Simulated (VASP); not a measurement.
# SrAlSi in VASP: work function with PBE

Aim: the work function of SrAlSi with PBE.

Program: VASP 6.6.1. These are calculated values, not measurements. Logs are shortened: lines on timing, memory, paths and dates and some standing lists are left out, and cuts for length are marked.

**1. The cell of the first run**

The cell holds a slab with vacuum, 9 atoms: a = 4.250 Å, b = 4.779 Å, c = 24.814 Å, α = 90.00°, β = 90.00°, γ = 90.00°.

**2. Work function, PBE (the (1 0 0) slab of SrAlSi, cut from the database cell, not relaxed)**

File INCAR:

```
PREC = Accurate
ENCUT = 520
EDIFF = 1E-7
ISMEAR = 0
SIGMA = 0.05
LREAL = F
LASPH = T
NELM = 80
ALGO = Fast
ISIF = 2
LWAVE = F
LCHARG = T
LDIPOL = T
IDIPOL = 3
DIPOL = 0.5 0.5 0.500
GGA = PE
LELF = T
LVHAR = T
LVACPOTAV = T
```

File KPOINTS:

```
regular mesh
0
Gamma
  6 6 1
```

File POSCAR:

```
SrAlSi
1.0
    4.2497802178      0.0000000000      0.0000000000
    0.0000000000      4.7794960900      0.0000000000
    0.0000000000      0.0000000000     24.8144469864
Al Sr Si
3 3 3
Direct
    0.0000000050      0.5000000000      0.3022432861
    0.5000000050      0.5000000000      0.4505608219
    0.0000000050      0.5000000000      0.5988783577
    0.5000000000      0.0000000000      0.3516824642
    0.0000000000      0.0000000000      0.5000000000
    0.5000000000      0.0000000000      0.6483175358
    0.9999999950      0.5000000000      0.4011216423
    0.4999999950      0.5000000000      0.5494391781
    0.9999999950      0.5000000000      0.6977567139
```

Potentials or basis: VASP PAW PBE potentials, release 64 (Al, Sr_sv, Si).

On the command line:

```
$ cat potpaw_PBE.64/Al/POTCAR potpaw_PBE.64/Sr_sv/POTCAR potpaw_PBE.64/Si/POTCAR > POTCAR
$ mpirun -np 1 vasp_std > vasp.out
```

OUTCAR:

```text
PREC = Accurate
   ENCUT = 520
   EDIFF = 1E-7
   ISMEAR = 0
   LREAL = F
   LASPH = T
   NELM = 80
   ISIF = 2
   GGA = PE

 ion  position               nearest neighbor table
   1  0.000  0.500  0.302-   7 2.45   4 3.43   4 3.43   4 3.43   4 3.43
   2  0.500  0.500  0.451-   8 2.45   7 2.45   7 2.45   5 3.43   5 3.43   5 3.43   5 3.43   4 3.43
                             4 3.43
   3  0.000  0.500  0.599-   9 2.45   8 2.45   8 2.45   6 3.43   6 3.43   6 3.43   6 3.43   5 3.43
                             5 3.43
   4  0.500  0.000  0.352-   7 3.43   7 3.43   1 3.43   1 3.43   7 3.43   7 3.43   1 3.43   1 3.43
                             2 3.43   2 3.43   5 4.25   5 4.25
   5  0.000  0.000  0.500-   2 3.43   8 3.43   2 3.43   8 3.43   2 3.43   2 3.43   8 3.43   8 3.43
                             7 3.43   3 3.43   7 3.43   3 3.43   4 4.25   6 4.25   4 4.25   6 4.25
   6  0.500  0.000  0.648-   3 3.43   3 3.43   9 3.43   9 3.43   3 3.43   3 3.43   9 3.43   9 3.43
                             8 3.43   8 3.43   5 4.25   5 4.25
   7  1.000  0.500  0.401-   1 2.45   2 2.45   2 2.45   4 3.43   4 3.43   4 3.43   4 3.43   5 3.43
                             5 3.43
   8  0.500  0.500  0.549-   2 2.45   3 2.45   3 2.45   5 3.43   5 3.43   5 3.43   5 3.43   6 3.43
                             6 3.43
   9  1.000  0.500  0.698-   3 2.45   6 3.43   6 3.43   6 3.43   6 3.43

  LATTYP: Found a simple orthorhombic cell.
 ALAT       =     4.2497802178
 B/A-ratio  =     1.1246454746
 C/A-ratio  =     5.8389953632

  Lattice vectors:

 A1 = (   4.2497802178,   0.0000000000,   0.0000000000)
 A2 = (   0.0000000000,   4.7794960900,   0.0000000000)
 A3 = (   0.0000000000,   0.0000000000,  24.8144469864)

Analysis of symmetry for initial positions (statically):
=====================================================================
 Subroutine PRICEL returns:
 Original cell was already a primitive cell.

 Routine SETGRP: Setting up the symmetry group for a
 simple orthorhombic supercell.

 Subroutine GETGRP returns: Found  4 space group operations
 (whereof  4 operations were pure point group operations)
 out of a pool of  8 trial point group operations.

The static configuration has the point symmetry C_2v.

Analysis of symmetry for dynamics (positions and initial velocities):
=====================================================================
 Subroutine PRICEL returns:
 Original cell was already a primitive cell.

 Routine SETGRP: Setting up the symmetry group for a
 simple orthorhombic supercell.

 Subroutine GETGRP returns: Found  4 space group operations
 (whereof  4 operations were pure point group operations)
 out of a pool of  8 trial point group operations.

The dynamic configuration has the point symmetry C_2v.

 Subroutine INISYM returns: Found  4 space group operations
 (whereof  4 operations are pure point group operations),
 and found     1 'primitive' translations

----------------------------------------------------------------------------------------

                                     Primitive cell

  volume of cell :     504.0263

  direct lattice vectors                    reciprocal lattice vectors
     4.249780218  0.000000000  0.000000000     0.235306286  0.000000000  0.000000000
     0.000000000  4.779496090  0.000000000     0.000000000  0.209227078  0.000000000
     0.000000000  0.000000000 24.814446986     0.000000000  0.000000000  0.040299105

  length of vectors
     4.249780218  4.779496090 24.814446986     0.235306286  0.209227078  0.040299105

  position of ions in fractional coordinates (direct lattice)
     0.000000005  0.500000000  0.302243286
     0.500000005  0.500000000  0.450560822
     0.000000005  0.500000000  0.598878358
     0.500000000  0.000000000  0.351682464
     0.000000000  0.000000000  0.500000000
     0.500000000  0.000000000  0.648317536
     0.999999995  0.500000000  0.401121642
     0.499999995  0.500000000  0.549439178
     0.999999995  0.500000000  0.697756714

  ion indices of the primitive-cell ions
   primitive index   ion index
                 1           1
                 2           2
                 3           3
                 4           4
                 5           5
                 6           6
                 7           7
                 8           8
                 9           9

----------------------------------------------------------------------------------------

 KPOINTS: regular mesh

Automatic generation of k-mesh.
 Grid dimensions read from file:
 generate k-points for:    6    6    1

 Generating k-lattice:

  Cartesian coordinates                     Fractional coordinates (reciprocal lattice)
     0.039217714  0.000000000  0.000000000     0.166666667  0.000000000  0.000000000
     0.000000000  0.034871180  0.000000000     0.000000000  0.166666667  0.000000000
     0.000000000  0.000000000  0.040299105     0.000000000  0.000000000  1.000000000

  Length of vectors
     0.039217714  0.034871180  0.040299105

  Shift w.r.t. Gamma in fractional coordinates (k-lattice)
     0.000000000  0.000000000  0.000000000

 Subroutine IBZKPT returns following result:
 ===========================================

 Found     16 irreducible k-points:

 Following reciprocal coordinates:
            Coordinates               Weight
  0.000000  0.000000  0.000000      1.000000
  0.166667  0.000000  0.000000      2.000000
  0.333333  0.000000  0.000000      2.000000
  0.500000  0.000000  0.000000      1.000000
  0.000000  0.166667  0.000000      2.000000
  0.166667  0.166667  0.000000      4.000000
[... 8 lines left out ...]
  0.333333  0.500000  0.000000      2.000000
  0.500000  0.500000  0.000000      1.000000
   k-points           NKPTS =     16   k-points in BZ     NKDIM =     16   number of bands    NBANDS=     30
   number of dos      NEDOS =    301   number of ions     NIONS =      9
   total plane-waves  NPLWV = 221184
   dimension x,y,z NGX =    32 NGY =   36 NGZ =  192
   dimension x,y,z NGXF=    64 NGYF=   72 NGZF=  384
   ions per type =               3   3   3
   NGX,Y,Z   is equivalent  to a cutoff of  12.52, 12.52, 12.86 a.u.
   NGXF,Y,Z  is equivalent  to a cutoff of  25.04, 25.04, 25.73 a.u.
 SYSTEM =  unknown system
   PREC   = accura    normal or accurate (medium, high low for compatibility)
   ISTART =      0    job   : 0-new  1-cont  2-samecut
   ICHARG =      2    charge: 1-file 2-atom 10-const
   ISPIN  =      1    spin polarized calculation?
   LNONCOLLINEAR =      F non collinear calculations
   LSORBIT =      F    spin-orbit coupling
   LASPH  =      T    aspherical Exc in radial PAW
   ENCUT  =  520.0 eV  38.22 Ry    6.18 a.u.   7.90  8.89 46.14*2*pi/ulx,y,z
   NELM   =     80;   NELMIN=  2; NELMDL= -5     # of ELM steps
   EDIFF  = 0.1E-06   stopping-criterion for ELM
   LREAL  =      F    real-space projection
   EDIFFG = 0.1E-05   stopping-criterion for IOM
   NSW    =      0    number of steps for IOM
   IBRION =     -1    ionic relax: 0-MD 1-quasi-New 2-CG
   NFREE  =      0    steps in history (QN), initial steepest desc. (CG)
   ISIF   =      2    stress and relaxation
   ISYM   =      2    0-nonsym 1-usesym 2-fastsym
   POTIM  = 0.5000    time-step for ionic-motion
   TEBEG  =    0.0;   TEEND  =   0.0 temperature during run
   PSTRESS=    0.0 pullay stress
   NELECT =      51.0000    total number of electrons
   NUPDOWN=      -1.0000    fix difference up-down
   EMIN   =  10.00;   EMAX   =-10.00  energy-range for DOS
   EFERMI =   0.00;   METHOD = LEGACY
   ISMEAR =     0;   SIGMA  =   0.05  broadening in eV -4-tet -1-fermi 0-gaus
   EFERMI_NEDOS =   21; number of points for ismear=-14 and -15
   IALGO  =     68    algorithm
   IMIX   =      4    mixing-type and parameters
     AMIX     =   0.40;   BMIX     =  1.00
     AMIX_MAG =   1.60;   BMIX_MAG =  1.00
  volume/ion in A,a.u.               =      56.00       377.93
  Fermi-wavevector in a.u.,A,eV,Ry     =   0.762864  1.441604  7.918068  0.581962
  Thomas-Fermi vector in A             =   1.862419
   LORBIT       =      0    0 simple, 1 ext, 2 COOP (PROOUT), +10 PAW based schemes
   GGA     = PE    functional components
   LHFCALC =     F    Hartree Fock is set to
   AEXX    =    0.0000 exact exchange contribution
   IVDW    =     0    specifies the selected vdW correction
   LEPSILON=     F    determine dielectric tensor
   LRPA    =     F    only Hartree local field effects (RPA)
 non-spin polarized calculation
 RMM-DIIS sequential band-by-band and
 Gauss-broadening in eV      SIGMA  =   0.05
  energy-cutoff  :      520.00
  volume of cell :      504.03
 maximum number of plane-waves:     13620
 NGX is ok and might be reduce to    32
   NGX = 15   NGY = 17   NGZ = 93

 dipolmoment           0.000000      0.000000     -0.019788 electrons x Angstroem

 number of electron      50.9999999 magnetization

 dipolmoment           0.000000      0.000000      0.044044 electrons x Angstroem

 Free energy of the ion-electron system (eV)
  ---------------------------------------------------
  ext. energy  EPLUGINS =         0.00000000
  ---------------------------------------------------
  free energy    TOTEN  =       -32.66545545 eV

  energy without entropy =      -32.65773947  energy(sigma->0) =      -32.66159746

 E-fermi :  -0.5038     XC(G=0):  -4.8432

 val. band max:       -0.5146494768   @ k =   0.5000   0.3333   0.0000
 cond. band min:      -0.4797894915   @ k =   0.3333   0.3333   0.0000
 fundamental gap:      0.0348599853
 Fermi energy:        -0.5037954063

 k-point     1 :       0.0000    0.0000    0.0000
  band No.  band energies     occupation
      1     -36.1649      2.00000
      2     -35.9563      2.00000
      3     -35.9212      2.00000
      4     -18.2473      2.00000
      5     -18.1808      2.00000
      6     -18.1248      2.00000
[... 22 lines left out ...]
     29       0.6066      0.00000
     30       1.1264      0.00000

 k-point     2 :       0.1667    0.0000    0.0000
  band No.  band energies     occupation
      1     -36.1636      2.00000
      2     -35.9549      2.00000
      3     -35.9199      2.00000
      4     -18.2415      2.00000
      5     -18.1766      2.00000
      6     -18.1606      2.00000
[... 22 lines left out ...]
     29       0.5882      0.00000
     30       0.9480      0.00000

 k-point     3 :       0.3333    0.0000    0.0000
  band No.  band energies     occupation
      1     -36.1608      2.00000
      2     -35.9521      2.00000
      3     -35.9173      2.00000
      4     -18.2333      2.00000
      5     -18.2261      2.00000
      6     -18.1680      2.00000
[... 22 lines left out ...]
     29       0.9211      0.00000
     30       1.4345      0.00000

 k-point     4 :       0.5000    0.0000    0.0000
  band No.  band energies     occupation
      1     -36.1595      2.00000
      2     -35.9506      2.00000
      3     -35.9160      2.00000
      4     -18.2616      2.00000
      5     -18.2266      2.00000
      6     -18.1638      2.00000
[... 352 lines left out ...]
     29       0.5751      0.00000
     30       1.7185      0.00000

 k-point    15 :       0.3333    0.5000    0.0000
  band No.  band energies     occupation
      1     -36.1597      2.00000
      2     -35.9508      2.00000
      3     -35.9161      2.00000
      4     -18.2243      2.00000
      5     -18.2179      2.00000
      6     -18.2162      2.00000
[... 22 lines left out ...]
     29      -0.2277      0.00000
     30       1.9205      0.00000

 k-point    16 :       0.5000    0.5000    0.0000
  band No.  band energies     occupation
      1     -36.1583      2.00000
      2     -35.9494      2.00000
      3     -35.9149      2.00000
      4     -18.2480      2.00000
      5     -18.2197      2.00000
      6     -18.2106      2.00000
[... 22 lines left out ...]
     29      -0.5435      1.73903
     30       1.7460      0.00000

------------------------ aborting loop because EDIFF is reached ----------------------------------------

  FORCE on cell =-STRESS in cart. coord.  units (eV):
  Direction    XX          YY          ZZ          XY          YZ          ZX
  --------------------------------------------------------------------------------------
  -------------------------------------------------------------------------------------
  Total       -2.1346241     -2.2540237      4.5687164      0.0000000      0.0000000      0.0000000
  in kB       -6.7854524     -7.1649947     14.5228415      0.0000000      0.0000000      0.0000000
  external PRESSURE =       0.1907981 kB  Pullay stress =       0.0000000 kB

 VOLUME and BASIS-vectors are now :
 -----------------------------------------------------------------------------
  energy-cutoff  :      520.00
  volume of cell :      504.03
      direct lattice vectors                 reciprocal lattice vectors
     4.249780218  0.000000000  0.000000000     0.235306286  0.000000000  0.000000000
     0.000000000  4.779496090  0.000000000     0.000000000  0.209227078  0.000000000
     0.000000000  0.000000000 24.814446986     0.000000000  0.000000000  0.040299105

 POSITION                                       TOTAL-FORCE (eV/Angst)
 -----------------------------------------------------------------------------------
      0.00000      2.38975      7.50000         0.000000      0.000000     -0.434105
      2.12489      2.38975     11.18042         0.000000      0.000000      0.276462
      0.00000      2.38975     14.86084         0.000000      0.000000      0.516890
      2.12489      0.00000      8.72681         0.000000      0.000000     -0.374080
      0.00000      0.00000     12.40722         0.000000      0.000000     -0.044518
      2.12489      0.00000     16.08764         0.000000      0.000000      0.725072
      4.24978      2.38975      9.95361         0.000000      0.000000      0.089492
      2.12489      2.38975     13.63403         0.000000      0.000000     -0.382202
      4.24978      2.38975     17.31445         0.000000      0.000000     -0.373010
 -----------------------------------------------------------------------------------
    total drift:                                0.000005      0.000000      0.000911

  FREE ENERGIE OF THE ION-ELECTRON SYSTEM (eV)
  ---------------------------------------------------
  free  energy   TOTEN  =       -32.6654554536 eV

  energy  without entropy=      -32.6577394668  energy(sigma->0) =      -32.66159746

 vacuum level on the upper side and lower side of the slab         4.357         3.965
```

Run time: 8.1 min. Hardware: 1 thread of Intel Xeon Platinum 8488C (Sapphire Rapids), shared host; peak memory 0.61 GiB.

What came out:

| Property | Result |
| --- | --- |
| Free energy | -32.6655 eV |
| Largest force | 0.725 eV/Å |
| Band gap on the k mesh | none (metal or under the smearing width) |
| Work function of the upper face | 4.86 eV |
| Work function of the lower face | 4.47 eV |

Forces on the atoms (eV/Å):
```
Al   0.000  0.000 -0.434
Al   0.000  0.000  0.276
Al   0.000  0.000  0.517
Sr   0.000  0.000 -0.374
Sr   0.000  0.000 -0.045
Sr   0.000  0.000  0.725
Si   0.000  0.000  0.089
Si   0.000  0.000 -0.382
Si   0.000  0.000 -0.373
```
